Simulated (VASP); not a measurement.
# MgZn5 (P-6m2) in VASP: a series of runs

Runs on MgZn5. Level: r2SCAN+D3(BJ). Tasks: single point.

All numbers are computed with VASP 6.6.1; they aren't measurements. Logs are shortened: lines on timing, memory, paths and dates and some standing lists are left out, and cuts for length are marked.

## 1. The cell of the first run

It takes space group P-6m2 (No. 187, hexagonal). Conventional cell: a = 2.797 Å, b = 2.797 Å, c = 14.373 Å, α = 90.00°, β = 90.00°, γ = 120.00°. Mg (site symmetry -6m2) has 6 Mg at 2.80 Å and 6 Zn at 2.99 Å within 3.7 Å. Within 3.7 Å of Zn (site symmetry 3m) lie 9 Zn at 2.80 to 2.83 Å and 3 Mg at 2.99 Å. Within 3.7 Å of Zn (site symmetry 3m) lie 12 Zn at 2.80 to 2.85 Å. Zn (site symmetry -6m2) has 12 Zn at 2.80 to 2.85 Å within 3.7 Å.

## 2. Single point, r2SCAN+D3(BJ)

POSCAR reads:

```
MgZn5
1.0
    2.7972656400      0.0000000000      0.0000000000
   -1.3986328200      2.4225031000      0.0000000000
    0.0000000000      0.0000000000     14.3726770000
Mg Zn
1 5
Direct
    0.6666666700      0.3333333300      0.0000000000
    0.0000000000      0.0000000000      0.8249520000
    0.6666666700      0.3333333300      0.6636210000
    0.0000000000      0.0000000000      0.5000000000
    0.6666666700      0.3333333300      0.3363790000
    0.0000000000      0.0000000000      0.1750480000
```

INCAR.step1 reads:

```
SYSTEM = MgZn5
PREC = Accurate
ENCUT = 660
ISMEAR = 1
SIGMA = 0.5
LREAL = .False.
LASPH = .True.
NELM = 120
NBANDS = 40
GGA = PE
ALGO = Normal
EDIFF = 1E-5
LWAVE = .True.
LCHARG = .False.
GGA_COMPAT = .False.
```

INCAR.step2 reads:

```
SYSTEM = MgZn5
PREC = Accurate
ENCUT = 660
EDIFF = 1E-6
ISMEAR = 1
SIGMA = 0.5
LREAL = .False.
LASPH = .True.
NELM = 120
ALGO = Normal
ISIF = 2
LWAVE = .False.
LCHARG = .True.
METAGGA = R2SCAN
LMIXTAU = .True.
IVDW = 12
VDW_S6 = 1.0
VDW_S8 = 0.78981345
VDW_A1 = 0.49484001
VDW_A2 = 5.73083694
LELF = .True.
LVHAR = .True.
NBANDS = 40
ISTART = 1
GGA_COMPAT = .False.
```

KPOINTS reads:

```
Automatic mesh
0
Gamma
  5 5 1
  0 0 0
```

Potentials or basis: VASP PAW PBE potentials, release 64 (Mg, Zn).

Started as:

```
$ cat potpaw_PBE.64/Mg/POTCAR potpaw_PBE.64/Zn/POTCAR > POTCAR
$ cp INCAR.step1 INCAR
$ mpirun -np 1 vasp_std > vasp.out
$ cp INCAR.step2 INCAR
$ mpirun -np 1 vasp_std > vasp.out
```

OUTCAR:

```text
SYSTEM = MgZn5
   PREC = Accurate
   ENCUT = 660
   EDIFF = 1E-6
   ISMEAR = 1
   LREAL = .False.
   LASPH = .True.
   NELM = 120
   ISIF = 2
   METAGGA = R2SCAN
   IVDW = 12
   ISTART = 1
 IVDW          = 12

 ion  position               nearest neighbor table
   1  0.667  0.333  0.000-   2 2.99   6 2.99   2 2.99   6 2.99   2 2.99   6 2.99
   2  0.000  0.000  0.825-   3 2.83   3 2.83   3 2.83   1 2.99   1 2.99   1 2.99
   3  0.667  0.333  0.664-   2 2.83   2 2.83   2 2.83   4 2.85   4 2.85   4 2.85
   4  0.000  0.000  0.500-   3 2.85   5 2.85   3 2.85   5 2.85   3 2.85   5 2.85
   5  0.667  0.333  0.336-   6 2.83   6 2.83   6 2.83   4 2.85   4 2.85   4 2.85
   6  0.000  0.000  0.175-   5 2.83   5 2.83   5 2.83   1 2.99   1 2.99   1 2.99

  LATTYP: Found a hexagonal cell.
 ALAT       =     2.7972656400
 C/A-ratio  =     5.1381165930

  Lattice vectors:

 A1 = (   2.7972656400,   0.0000000000,   0.0000000000)
 A2 = (  -1.3986328200,   2.4225031000,   0.0000000000)
 A3 = (   0.0000000000,   0.0000000000,  14.3726770000)

Analysis of symmetry for initial positions (statically):
=====================================================================
 Subroutine PRICEL returns:
 Original cell was already a primitive cell.

 Routine SETGRP: Setting up the symmetry group for a
 hexagonal supercell.

 Subroutine GETGRP returns: Found 12 space group operations
 (whereof 12 operations were pure point group operations)
 out of a pool of 24 trial point group operations.

The static configuration has the point symmetry D_3h.

Analysis of symmetry for dynamics (positions and initial velocities):
=====================================================================
 Subroutine PRICEL returns:
 Original cell was already a primitive cell.

 Routine SETGRP: Setting up the symmetry group for a
 hexagonal supercell.

 Subroutine GETGRP returns: Found 12 space group operations
 (whereof 12 operations were pure point group operations)
 out of a pool of 24 trial point group operations.

The dynamic configuration has the point symmetry D_3h.

 Subroutine INISYM returns: Found 12 space group operations
 (whereof 12 operations are pure point group operations),
 and found     1 'primitive' translations

[... 82 lines left out ...]
   EDIFF  = 0.1E-05   stopping-criterion for ELM
   LREAL  =      F    real-space projection
   EDIFFG = 0.1E-04   stopping-criterion for IOM
   NSW    =      0    number of steps for IOM
   IBRION =     -1    ionic relax: 0-MD 1-quasi-New 2-CG
   NFREE  =      0    steps in history (QN), initial steepest desc. (CG)
   ISIF   =      2    stress and relaxation
   ISYM   =      2    0-nonsym 1-usesym 2-fastsym
   POTIM  = 0.5000    time-step for ionic-motion
   TEBEG  =    0.0;   TEEND  =   0.0 temperature during run
   PSTRESS=    0.0 pullay stress
   NELECT =      62.0000    total number of electrons
   NUPDOWN=      -1.0000    fix difference up-down
   EMIN   =  10.00;   EMAX   =-10.00  energy-range for DOS
   EFERMI =   0.00;   METHOD = LEGACY
   ISMEAR =     1;   SIGMA  =   0.50  broadening in eV -4-tet -1-fermi 0-gaus
   EFERMI_NEDOS =   21; number of points for ismear=-14 and -15
   IALGO  =     38    algorithm
   IMIX   =      4    mixing-type and parameters
     AMIX     =   0.40;   BMIX     =  1.00
     AMIX_MAG =   1.60;   BMIX_MAG =  1.00
  volume/ion in A,a.u.               =      16.23       109.54
  Fermi-wavevector in a.u.,A,eV,Ry     =   1.408295  2.661291 26.984346  1.983293
  Thomas-Fermi vector in A             =   2.530467
   LORBIT       =      0    0 simple, 1 ext, 2 COOP (PROOUT), +10 PAW based schemes
   METAGGA = R2SCAN    functional components
   LHFCALC =     F    Hartree Fock is set to
   AEXX    =    0.0000 exact exchange contribution
   IVDW    =    12    specifies the selected vdW correction
   LEPSILON=     F    determine dielectric tensor
   LRPA    =     F    only Hartree local field effects (RPA)
 non-spin polarized calculation
 Methfessel and Paxton  Order N= 1 SIGMA  =   0.50
  energy-cutoff  :      660.00
  volume of cell :       97.39
 maximum number of plane-waves:      3756
 NGX is ok and might be reduce to    24
   NGX = 11   NGY = 11   NGZ = 61

 number of electron      61.9999949 magnetization

 Free energy of the ion-electron system (eV)
  ---------------------------------------------------
  ext. energy  EPLUGINS =         0.00000000
  ---------------------------------------------------
  free energy    TOTEN  =       -48.41158744 eV

  energy without entropy =      -48.43577859  energy(sigma->0) =      -48.41965116

 E-fermi :   3.1922     XC(G=0): -11.9465

 val. band max:        2.9655643408   @ k =   0.4000  -0.0000   0.0000
 cond. band min:       3.4842181039   @ k =   0.2000   0.2000   0.0000
 fundamental gap:      0.5186537631
 Fermi energy:         3.1922150155

 k-point     1 :       0.0000    0.0000    0.0000
  band No.  band energies     occupation
      1      -7.4278      2.00000
      2      -6.8135      2.00000
      3      -6.2742      2.00000
      4      -5.6906      2.00000
      5      -5.6659      2.00000
      6      -5.1671      2.00000
[... 204 lines left out ...]
     39       7.4090     -0.00000
     40       7.5469     -0.00000

------------------------ aborting loop because EDIFF is reached ----------------------------------------

 Edisp (eV)   -1.07874

 E8    (eV) :    -0.3576

  FORCE on cell =-STRESS in cart. coord.  units (eV):
  Direction    XX          YY          ZZ          XY          YZ          ZX
  --------------------------------------------------------------------------------------
  -------------------------------------------------------------------------------------
  Total      -1.75519    -1.75519    -7.03511     0.00000    -0.00000     0.00000
  in kB     -28.87345   -28.87345  -115.72991     0.00000    -0.00000     0.00000
  external pressure =      -57.83 kB  Pullay stress =        0.00 kB

 VOLUME and BASIS-vectors are now :
 -----------------------------------------------------------------------------
  energy-cutoff  :      660.00
  volume of cell :       97.39
      direct lattice vectors                 reciprocal lattice vectors
     2.797265640  0.000000000  0.000000000     0.357491968  0.206398085  0.000000000
    -1.398632820  2.422503100  0.000000000     0.000000000  0.412796169  0.000000000
     0.000000000  0.000000000 14.372677000     0.000000000  0.000000000  0.069576461

 POSITION                                       TOTAL-FORCE (eV/Angst)
 -----------------------------------------------------------------------------------
      1.39863      0.80750      0.00000        -0.000000      0.000000      0.000000
      0.00000      0.00000     11.85677        -0.000000      0.000000     -0.189646
      1.39863      0.80750      9.53801         0.000000      0.000000     -0.037477
      0.00000      0.00000      7.18634        -0.000000      0.000000      0.000000
      1.39863      0.80750      4.83467         0.000000     -0.000000      0.037477
      0.00000      0.00000      2.51591        -0.000000      0.000000      0.189646
 -----------------------------------------------------------------------------------
    total drift:                               -0.000003      0.000002      0.000000

  FREE ENERGIE OF THE ION-ELECTRON SYSTEM (eV)
  ---------------------------------------------------
  free  energy   TOTEN  =       -49.4903256177 eV

  energy  without entropy=      -49.5145167697  energy(sigma->0) =      -49.49838934
```

OSZICAR.step1:

```text
N       E                     dE             d eps       ncg     rms          rms(c)
DAV:   1     0.439849395718E+03    0.43985E+03   -0.33919E+04   400   0.264E+03
DAV:   2     0.269682473632E+02   -0.41288E+03   -0.39540E+03   400   0.473E+02
DAV:   3    -0.699501098322E+01   -0.33963E+02   -0.33584E+02   424   0.139E+02
DAV:   4    -0.760764740736E+01   -0.61264E+00   -0.61212E+00   472   0.197E+01
DAV:   5    -0.761038906985E+01   -0.27417E-02   -0.27415E-02   448   0.107E+00    0.554E+00
DAV:   6    -0.705117910970E+01    0.55921E+00   -0.31441E+00   472   0.331E+01    0.468E+00
DAV:   7    -0.697619318283E+01    0.74986E-01   -0.93614E-01   472   0.238E+01    0.328E+00
DAV:   8    -0.695751006320E+01    0.18683E-01   -0.17247E-01   480   0.139E+01    0.159E+00
DAV:   9    -0.696186520656E+01   -0.43551E-02   -0.14759E-01   448   0.415E+00    0.297E-01
DAV:  10    -0.696002588212E+01    0.18393E-02   -0.75141E-03   552   0.188E+00    0.128E-01
DAV:  11    -0.696031629692E+01   -0.29041E-03   -0.71195E-03   464   0.102E+00    0.776E-02
DAV:  12    -0.696037421388E+01   -0.57917E-04   -0.18761E-03   448   0.758E-01    0.548E-02
DAV:  13    -0.696037260530E+01    0.16086E-05   -0.93121E-05   432   0.153E-01
   1 F= -.69603726E+01 E0= -.69657712E+01  d E =0.161957E-01
```

Wall time 2.2 min (1 thread of Intel Xeon (Emerald Rapids), shared host); peak memory 0.28 GiB.

What came out:

```yaml
Free_energy: -49.4903 eV
Pressure: -5.8 GPa
Largest_force: 0.190 eV/Å
Band_gap_on_the_k_mesh: zero (bands 31 and 32 overlap by 2.60 eV)
Dispersion_energy_per_atom: -0.180 eV
```

Forces in eV/Å, atoms in the order of the input:
```
Mg   0.000  0.000  0.000
Zn   0.000  0.000 -0.190
Zn   0.000  0.000 -0.037
Zn   0.000  0.000  0.000
Zn   0.000  0.000  0.037
Zn   0.000  0.000  0.190
```

Caveat: the k points lie up to 0.52 Å⁻¹ apart, too coarse for converged energies and pressures of a metal; the PAW data sets were made with another functional, which shifts forces and pressure a little.

## 3. Single point, r2SCAN+D3(BJ)

POSCAR is that of step 2.

INCAR.step1 reads:

```
SYSTEM = MgZn5
ALGO = Normal
EDIFF = 1E-5
ENCUT = 660
GGA = PE
GGA_COMPAT = .FALSE.
ISMEAR = 1
LASPH = .TRUE.
LCHARG = .FALSE.
LREAL = .FALSE.
LWAVE = .TRUE.
NBANDS = 40
NELM = 120
PREC = Accurate
SIGMA = 0.1
```

INCAR.step2 reads:

```
SYSTEM = MgZn5
ALGO = Normal
EDIFF = 1E-6
ENCUT = 660
GGA_COMPAT = .FALSE.
ISIF = 2
ISMEAR = 1
ISTART = 1
IVDW = 12
LASPH = .TRUE.
LCHARG = .FALSE.
LMIXTAU = .TRUE.
LREAL = .FALSE.
LWAVE = .FALSE.
METAGGA = R2SCAN
NBANDS = 40
NELM = 120
PREC = Accurate
SIGMA = 0.1
VDW_A1 = 0.49484001
VDW_A2 = 5.73083694
VDW_S6 = 1.0
VDW_S8 = 0.78981345
```

KPOINTS reads:

```
k-points
0
G
  5 5 1
  0 0 0
```

Potentials or basis: VASP PAW PBE potentials, release 64 (Mg, Zn).

Started as:

```
$ cat potpaw_PBE.64/Mg/POTCAR potpaw_PBE.64/Zn/POTCAR > POTCAR
$ cp INCAR.step1 INCAR
$ mpirun -np 1 vasp_std > vasp.out
$ cp INCAR.step2 INCAR
$ mpirun -np 1 vasp_std > vasp.out
```

Wall time 1.8 min (1 thread of Intel Xeon 8481C, shared host); peak memory 0.28 GiB.

Results (log left out):

| Property | Result |
| --- | --- |
| Free energy | -49.4976 eV |
| Pressure | -5.8 GPa |
| Largest force | 0.186 eV/Å |
| Band gap on the k mesh | zero (bands 31 and 32 overlap by 2.60 eV) |
| Dispersion energy per atom | -0.180 eV |

Forces on the atoms (eV/Å):
```
Mg   0.000  0.000  0.000
Zn   0.000  0.000 -0.186
Zn   0.000  0.000 -0.037
Zn   0.000  0.000  0.000
Zn   0.000  0.000  0.037
Zn   0.000  0.000  0.186
```

Stress tensor (GPa, compression positive):
```
 -2.48   0.00   0.00
  0.00  -2.48   0.00
  0.00   0.00 -12.51
```

Levels at points of the mesh, in eV from the Fermi level:
```tsv
k point	band 28	band 29	band 30	band 31	band 32	band 33	band 34	band 35
(0.00, 0.00, 0.00)	-7.40	-6.70	-6.50	-3.21	-2.13	2.55	3.13	9.45
```

Caveat: the k points lie up to 0.52 Å⁻¹ apart, too coarse for converged energies and pressures of a metal; the PAW data sets were made with another functional, which shifts forces and pressure a little.

The gap in the log of VASP goes by the Fermi energy; the results here count the filled bands.